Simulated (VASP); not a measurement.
# Lattice vibrations of Si2Mo

Aim: the phonon dispersion and thermal properties of Si2Mo. The start is a cell from a database of measured crystal structures.

Method: LDA; plane waves and PAW (Mo_sv, Si), in VASP 6.6.1.

This is a report of a sequence of runs, with most program output left out.

The database entry behind the starting cell is an old determination (1927), so it need not match the best structure at ambient conditions.

## Step 1: Starting point

Symmetry: I4/mmm, No. 139, tetragonal system. Conventional cell: a = 3.200 Å, b = 3.200 Å, c = 7.861 Å, α = 90.00°, β = 90.00°, γ = 90.00°. Nearest to Mo lie 10 Si at 2.62 Å. Nearest to Si lie 5 Si at 2.61 to 2.63 Å and 5 Mo at 2.62 Å. Farther neighbours are not listed.

Structure file:

```xyz
3
Lattice="-1.6000 1.6000 3.9305 1.6000 -1.6000 3.9305 1.6000 1.6000 -3.9305" Properties=species:S:1:pos:R:3 pbc="T T T"
Mo    0.0000    0.0000    0.0000
Si    0.0000    0.0000    5.2433
Si    0.0000    0.0000    2.6177
```

## Step 2: Relax the host

Cell and atoms are relaxed first, so that later runs start from this functional's own cell.

Input file INCAR:

```
SYSTEM = Si2Mo
PREC = Accurate
ENCUT = 350
EDIFF = 1E-06
NELM = 120
ISMEAR = 0
SIGMA = 0.05
LREAL = .FALSE.
ALGO = Normal
GGA = CA
NBANDS = 17
LASPH = .TRUE.
LORBIT = 11
LWAVE = .FALSE.
LCHARG = .FALSE.
KPAR = 4
IBRION = 2
NSW = 40
ISIF = 3
EDIFFG = -0.02
POTIM = 0.4
```

Input file POSCAR:

```
Si2Mo
1.0
   -1.6000000000      1.6000000000      3.9305000000
    1.6000000000     -1.6000000000      3.9305000000
    1.6000000000      1.6000000000     -3.9305000000
Mo Si
1 2
Direct
    0.0000000000      0.0000000000      0.0000000000
    0.6670000000      0.6670000000      0.0000000000
    0.3330000000      0.3330000000      0.0000000000
```

Input file KPOINTS:

```
Automatic mesh
0
Gamma
8 8 8
0 0 0
```

PAW data sets: Mo_sv and Si (LDA family, release 64).

Run with:

```bash
$ mpirun -np 4 vasp_std
```

The job ended after 17 s (4 MPI ranks of Intel Xeon 6975P-C (Granite Rapids), shared host; peak memory 0.58 GiB; 64 s of CPU time).

The run keeps the 16 symmetry operations of its start, so it cannot find a distortion of lower symmetry.

Step by step:

```
step  energy less that of the first step (eV)  largest force (eV/Å)  pressure (GPa)  volume (Å³)
   1                                   0.0000                0.4078           -6.12        40.25
   2                                   0.0051                0.0385            8.41        37.91
   3                                  -0.0263                0.2137            0.39        39.10
   4                                  -0.0263                0.2093            0.52        39.08
   5                                  -0.0285                0.0484            0.22        39.15
   6                                  -0.0287                0.0038            0.15        39.17
   7                                  -0.0287                0.0058           -0.16        39.22
```

```csv
"conventional cell, symmetrised",before,after,change
a (Å),3.200,3.176,-0.8 %
b (Å),3.200,3.176,-0.8 %
c (Å),7.861,7.779,-1.0 %
volume (Å³/atom),13.42,13.07,-2.5 %
```

The atoms that moved most (Å, as changes of fractional coordinates times the final cell):

```
atom     dx     dy      dz  length
 Si2  0.000  0.000  -0.018   0.018
 Si3  0.000  0.000   0.018   0.018
```

The relaxed structure:

```xyz
3
Lattice="-1.5878 1.5878 3.8896 1.5878 -1.5878 3.8896 1.5878 1.5878 -3.8896" Properties=species:S:1:pos:R:3 pbc="T T T"
Mo    0.0000    0.0000    0.0000
Si    0.0000    0.0000    5.1709
Si    0.0000    0.0000    2.6082
```

This step gave:

| Property | Result |
| --- | --- |
| electronic steps | 48 |
| electrons | 22 |
| free energy (TOTEN) | -25.82 eV |
| energy at zero smearing | -25.82 eV |
| Fermi energy | 12.54 eV |
| pressure | -0.1638 GPa |
| metallic | yes |

The run ended after 7 ionic steps, 0.029 eV below its first step, once forces and stress met EDIFFG = -0.02.

## Step 3: Tight relaxation

Force constants are second derivatives, so residual forces and stress must first be far smaller than in an ordinary relaxation. Mesh or cutoff differ from the step before, as the input shows, which can move the cell too.

Input file INCAR:

```
SYSTEM = Si2Mo
PREC = Accurate
ENCUT = 350
EDIFF = 1E-08
NELM = 120
ISMEAR = 1
SIGMA = 0.2
LREAL = .FALSE.
ALGO = Fast
GGA = CA
NBANDS = 17
LASPH = .TRUE.
LORBIT = 11
LWAVE = .FALSE.
LCHARG = .FALSE.
KPAR = 4
IBRION = 1
NSW = 30
ISIF = 3
EDIFFG = -0.002
POTIM = 0.4
```

Input file POSCAR:

```
Si2Mo
1.0
   -1.5878123031      1.5878123031      3.8895755317
    1.5878123031     -1.5878123031      3.8895755317
    1.5878123031      1.5878123031     -3.8895755317
Mo Si
1 2
Direct
    0.0000000000      0.0000000000      0.0000000000
    0.6647188230      0.6647188230      0.0000000000
    0.3352811770      0.3352811770      0.0000000000
```

Input file KPOINTS:

```
Automatic mesh
0
Gamma
14 14 14
0 0 0
```

Run with:

```bash
$ mpirun -np 4 vasp_std
```

Wall time 48 s (4 MPI ranks); peak memory 0.8 GiB.

Little changed from the start: no atom moved by 0.005 Å and no cell edge by 0.1 %.

Numbers from this step:

```yaml
electronic_steps: 38
free_energy_toten: -25.81 eV
fermi_energy: 12.59 eV
pressure: -0.01000 GPa
```

The run ended after 4 ionic steps, 0.000 eV below its first step, once forces and stress met EDIFFG = -0.002.

## Step 4: Force constants in the supercell

System of this step: Si2Mo. The cell holds 48 atoms: 16 Mo and 32 Si. Cell: a = 8.981 Å, b = 8.981 Å, c = 17.963 Å, α = 138.6°, β = 138.6°, γ = 60.0°. It derives from Si2Mo.

Each independent atom is moved by 0.015 Å both ways; the forces give the force constants out to half the supercell.

Input file INCAR:

```
SYSTEM = Si2Mo
PREC = Accurate
ENCUT = 350
EDIFF = 1E-07
NELM = 120
ISMEAR = 1
SIGMA = 0.2
LREAL = Auto
ALGO = Fast
GGA = CA
NBANDS = 212
LASPH = .TRUE.
LWAVE = .FALSE.
LCHARG = .FALSE.
KPAR = 4
IBRION = 6
NSW = 1
NFREE = 2
POTIM = 0.015
ISIF = 0
ADDGRID = .TRUE.
```

Input file POSCAR:

```
Si2Mo
1.0
   -3.1744318688      3.1744318688      7.7789993298
    3.1744318688     -3.1744318688      7.7789993298
    6.3488637376      6.3488637376    -15.5579986596
Mo Si
16 32
Direct
    0.0000000000      0.0000000000      0.0000000000
    0.0000000000      0.0000000000      0.2500000000
    0.0000000000      0.0000000000      0.5000000000
    0.0000000000      0.0000000000      0.7500000000
    0.0000000000      0.5000000000      0.0000000000
    0.0000000000      0.5000000000      0.2500000000
    0.0000000000      0.5000000000      0.5000000000
    0.0000000000      0.5000000000      0.7500000000
    0.5000000000      0.0000000000      0.0000000000
    0.5000000000      0.0000000000      0.2500000000
    0.5000000000      0.0000000000      0.5000000000
    0.5000000000      0.0000000000      0.7500000000
    0.5000000000      0.5000000000      0.0000000000
    0.5000000000      0.5000000000      0.2500000000
    0.5000000000      0.5000000000      0.5000000000
    0.5000000000      0.5000000000      0.7500000000
    0.3324130260      0.3324130260      0.0000000000
    0.3324130260      0.3324130260      0.2500000000
    0.3324130260      0.3324130260      0.5000000000
    0.3324130260      0.3324130260      0.7500000000
    0.3324130260      0.8324130260      0.0000000000
    0.3324130260      0.8324130260      0.2500000000
    0.3324130260      0.8324130260      0.5000000000
    0.3324130260      0.8324130260      0.7500000000
    0.8324130260      0.3324130260      0.0000000000
    0.8324130260      0.3324130260      0.2500000000
    0.8324130260      0.3324130260      0.5000000000
    0.8324130260      0.3324130260      0.7500000000
    0.8324130260      0.8324130260      0.0000000000
    0.8324130260      0.8324130260      0.2500000000
    0.8324130260      0.8324130260      0.5000000000
    0.8324130260      0.8324130260      0.7500000000
    0.1675869740      0.1675869740      0.0000000000
    0.1675869740      0.1675869740      0.2500000000
    0.1675869740      0.1675869740      0.5000000000
    0.1675869740      0.1675869740      0.7500000000
    0.1675869740      0.6675869740      0.0000000000
    0.1675869740      0.6675869740      0.2500000000
    0.1675869740      0.6675869740      0.5000000000
    0.1675869740      0.6675869740      0.7500000000
    0.6675869740      0.1675869740      0.0000000000
    0.6675869740      0.1675869740      0.2500000000
    0.6675869740      0.1675869740      0.5000000000
    0.6675869740      0.1675869740      0.7500000000
    0.6675869740      0.6675869740      0.0000000000
    0.6675869740      0.6675869740      0.2500000000
    0.6675869740      0.6675869740      0.5000000000
    0.6675869740      0.6675869740      0.7500000000
```

Input file KPOINTS:

```
Automatic mesh
0
Gamma
5 5 5
0 0 0
```

Run with:

```bash
$ mpirun -np 4 vasp_std
```

Wall time 2.5 h (4 MPI ranks); peak memory 19 GiB; 9.4 h of CPU time.

The last energy, forces, stress and levels in OUTCAR belong to the last displaced cell, not to the cell of POSCAR.

Numbers from this step:

| Quantity | Value |
| --- | --- |
| electrons | 352 |
| lowest frequency | -1.38e-6 cm⁻¹ |
| highest frequency | 448.4 cm⁻¹ |
| dynamically stable | yes |
| zero point energy | 54.63 meV/atom |
| heat capacity 300 | 21.05 J/K/mol of atoms |
| entropy 300 | 19.49 J/K/mol of atoms |

No long-range dipole term. The phonon branches at the labelled points (cm⁻¹):

```
          point  branch 1  branch 2  branch 3  branch 4  branch 5  branch 6  branch 7  branch 8  branch 9
              Γ         0         0         0       283       283       324       334       334       436
0.47 of the way       146       167       242       255       286       326       359       362       439
              X       205       224       269       283       294       313       390       393       398
0.47 of the way       210       226       269       282       293       312       389       392       399
              Y       227       232       267       278       290       311       386       388       399
0.47 of the way       237       239       261       269       292       293       361       380       422
              S       200       237       251       253       274       302       346       378       445
0.47 of the way       146       172       223       283       296       299       333       368       432
              Γ         0         0         0       283       283       324       334       334       436
0.47 of the way       110       112       168       274       276       327       328       340       435
              Z       188       188       247       248       260       321       322       364       423
0.47 of the way       196       222       235       245       278       318       339       368       421
             S1       200       237       251       253       274       302       346       378       445
0.47 of the way       197       221       257       262       279       299       328       394       444
              N       195       208       262       269       288       297       309       407       439
0.47 of the way       212       229       265       269       280       303       359       402       415
              P       225       232       234       293       295       309       391       392       401
0.53 of the way       216       228       255       288       291       311       389       391       400
             Y1       222       229       267       278       290       309       386       386       402
0.53 of the way       226       227       239       253       283       316       345       358       421
              Z       188       188       247       248       260       321       322       364       423
      jump to X       205       224       269       283       294       313       390       393       398
0.47 of the way       212       225       257       288       295       311       390       393       399
              P       225       232       234       293       295       309       391       392       401
```

The phonon density of states has structure finer than the step of the table below, so its rows give means over 10 cm⁻¹, whole bins alone (the curve runs from -16.4 to 475 cm⁻¹). Peaks (cm⁻¹: height): 215.7: 0.0357, 257.1: 0.0622, 283.8: 0.0857, 389.2: 0.0353, 422.5: 0.0384.

Table of phonon density of states by frequency; means over each step:

```
frequency (cm⁻¹)  phonon density of states (states/cm⁻¹/cell)
               0                                       7.6e-7
              10                                       3.3e-5
              20                                       5.0e-5
              30                                       2.4e-4
              40                                       2.2e-4
              50                                       5.7e-4
              60                                       6.9e-4
              70                                       9.5e-4
              80                                      0.00140
              90                                      0.00180
             100                                      0.00210
             110                                      0.00313
             120                                      0.00331
             130                                      0.00462
             140                                      0.00552
             150                                      0.00686
             160                                      0.00859
             170                                       0.0111
             180                                       0.0146
             190                                       0.0204
             200                                       0.0285
             210                                       0.0341
             220                                       0.0332
             230                                       0.0255
             240                                       0.0206
             250                                       0.0428
             260                                       0.0568
             270                                       0.0480
             280                                       0.0725
             290                                       0.0607
             300                                       0.0360
             310                                       0.0311
             320                                       0.0272
             330                                       0.0240
             340                                       0.0212
             350                                       0.0190
             360                                       0.0218
             370                                       0.0249
             380                                       0.0322
             390                                       0.0326
             400                                       0.0264
             410                                       0.0249
             420                                       0.0346
             430                                       0.0251
             440                                      0.00910
             450                                      0.00114
             460                                       8.9e-7
```

Table of heat capacity at constant volume by temperature:

```
temperature (K)  heat capacity at constant volume (J/K/mol of atoms)
              0                                                    0
             50                                                 1.15
            100                                                 7.56
            150                                                 13.6
            200                                                 17.3
            250                                                 19.6
            275                                                 20.4
            325                                                 21.6
            375                                                 22.3
            425                                                 22.9
            475                                                 23.3
            525                                                 23.6
            575                                                 23.8
            625                                                 24.0
            675                                                 24.1
            725                                                 24.2
            750                                                 24.3
            800                                                 24.3
            850                                                 24.4
            900                                                 24.5
            950                                                 24.5
           1000                                                 24.6
```

The vibrational entropy by temperature:

```
temperature (K)  vibrational entropy (J/K/mol of atoms)
              0                                       0
             50                                   0.312
            100                                    2.91
            150                                    7.18
            200                                    11.6
            250                                    15.8
            275                                    17.7
            325                                    21.2
            375                                    24.3
            425                                    27.2
            475                                    29.7
            525                                    32.1
            575                                    34.2
            625                                    36.2
            675                                    38.1
            725                                    39.8
            750                                    40.6
            800                                    42.2
            850                                    43.7
            900                                    45.1
            950                                    46.4
           1000                                    47.6
```

## Step 5: What came out

```yaml
highest_frequency: 448 cm⁻¹
lowest_frequency: -1.4e-6 cm⁻¹
zero_point_energy: 54.6 meV/atom
heat_capacity_300: 21.0 J/K/mol of atoms
entropy_300: 19.5 J/K/mol of atoms
```

The spectrum reaches 448 cm⁻¹, and its lowest point lies at 0 cm⁻¹. No mode is imaginary, so the structure is a local minimum as far as this supercell can tell. Frequencies between the wave vectors that fit the supercell are interpolated.

[Lines on the potential files, build, host, timing and source positions are cut from VASP's logs without a mark.]

[Logs are printed without paths, hosts, clocks, repeated set-up lines and the standing remarks that a program may print on its own settings, such as how far it seeks lower states.]

[Hosts, paths, dates, database ids (printed as entryN), source tags and the programs' standing remarks are cut or masked in the printed files.]

[Runs that stopped without an error message from VASP are left out.]
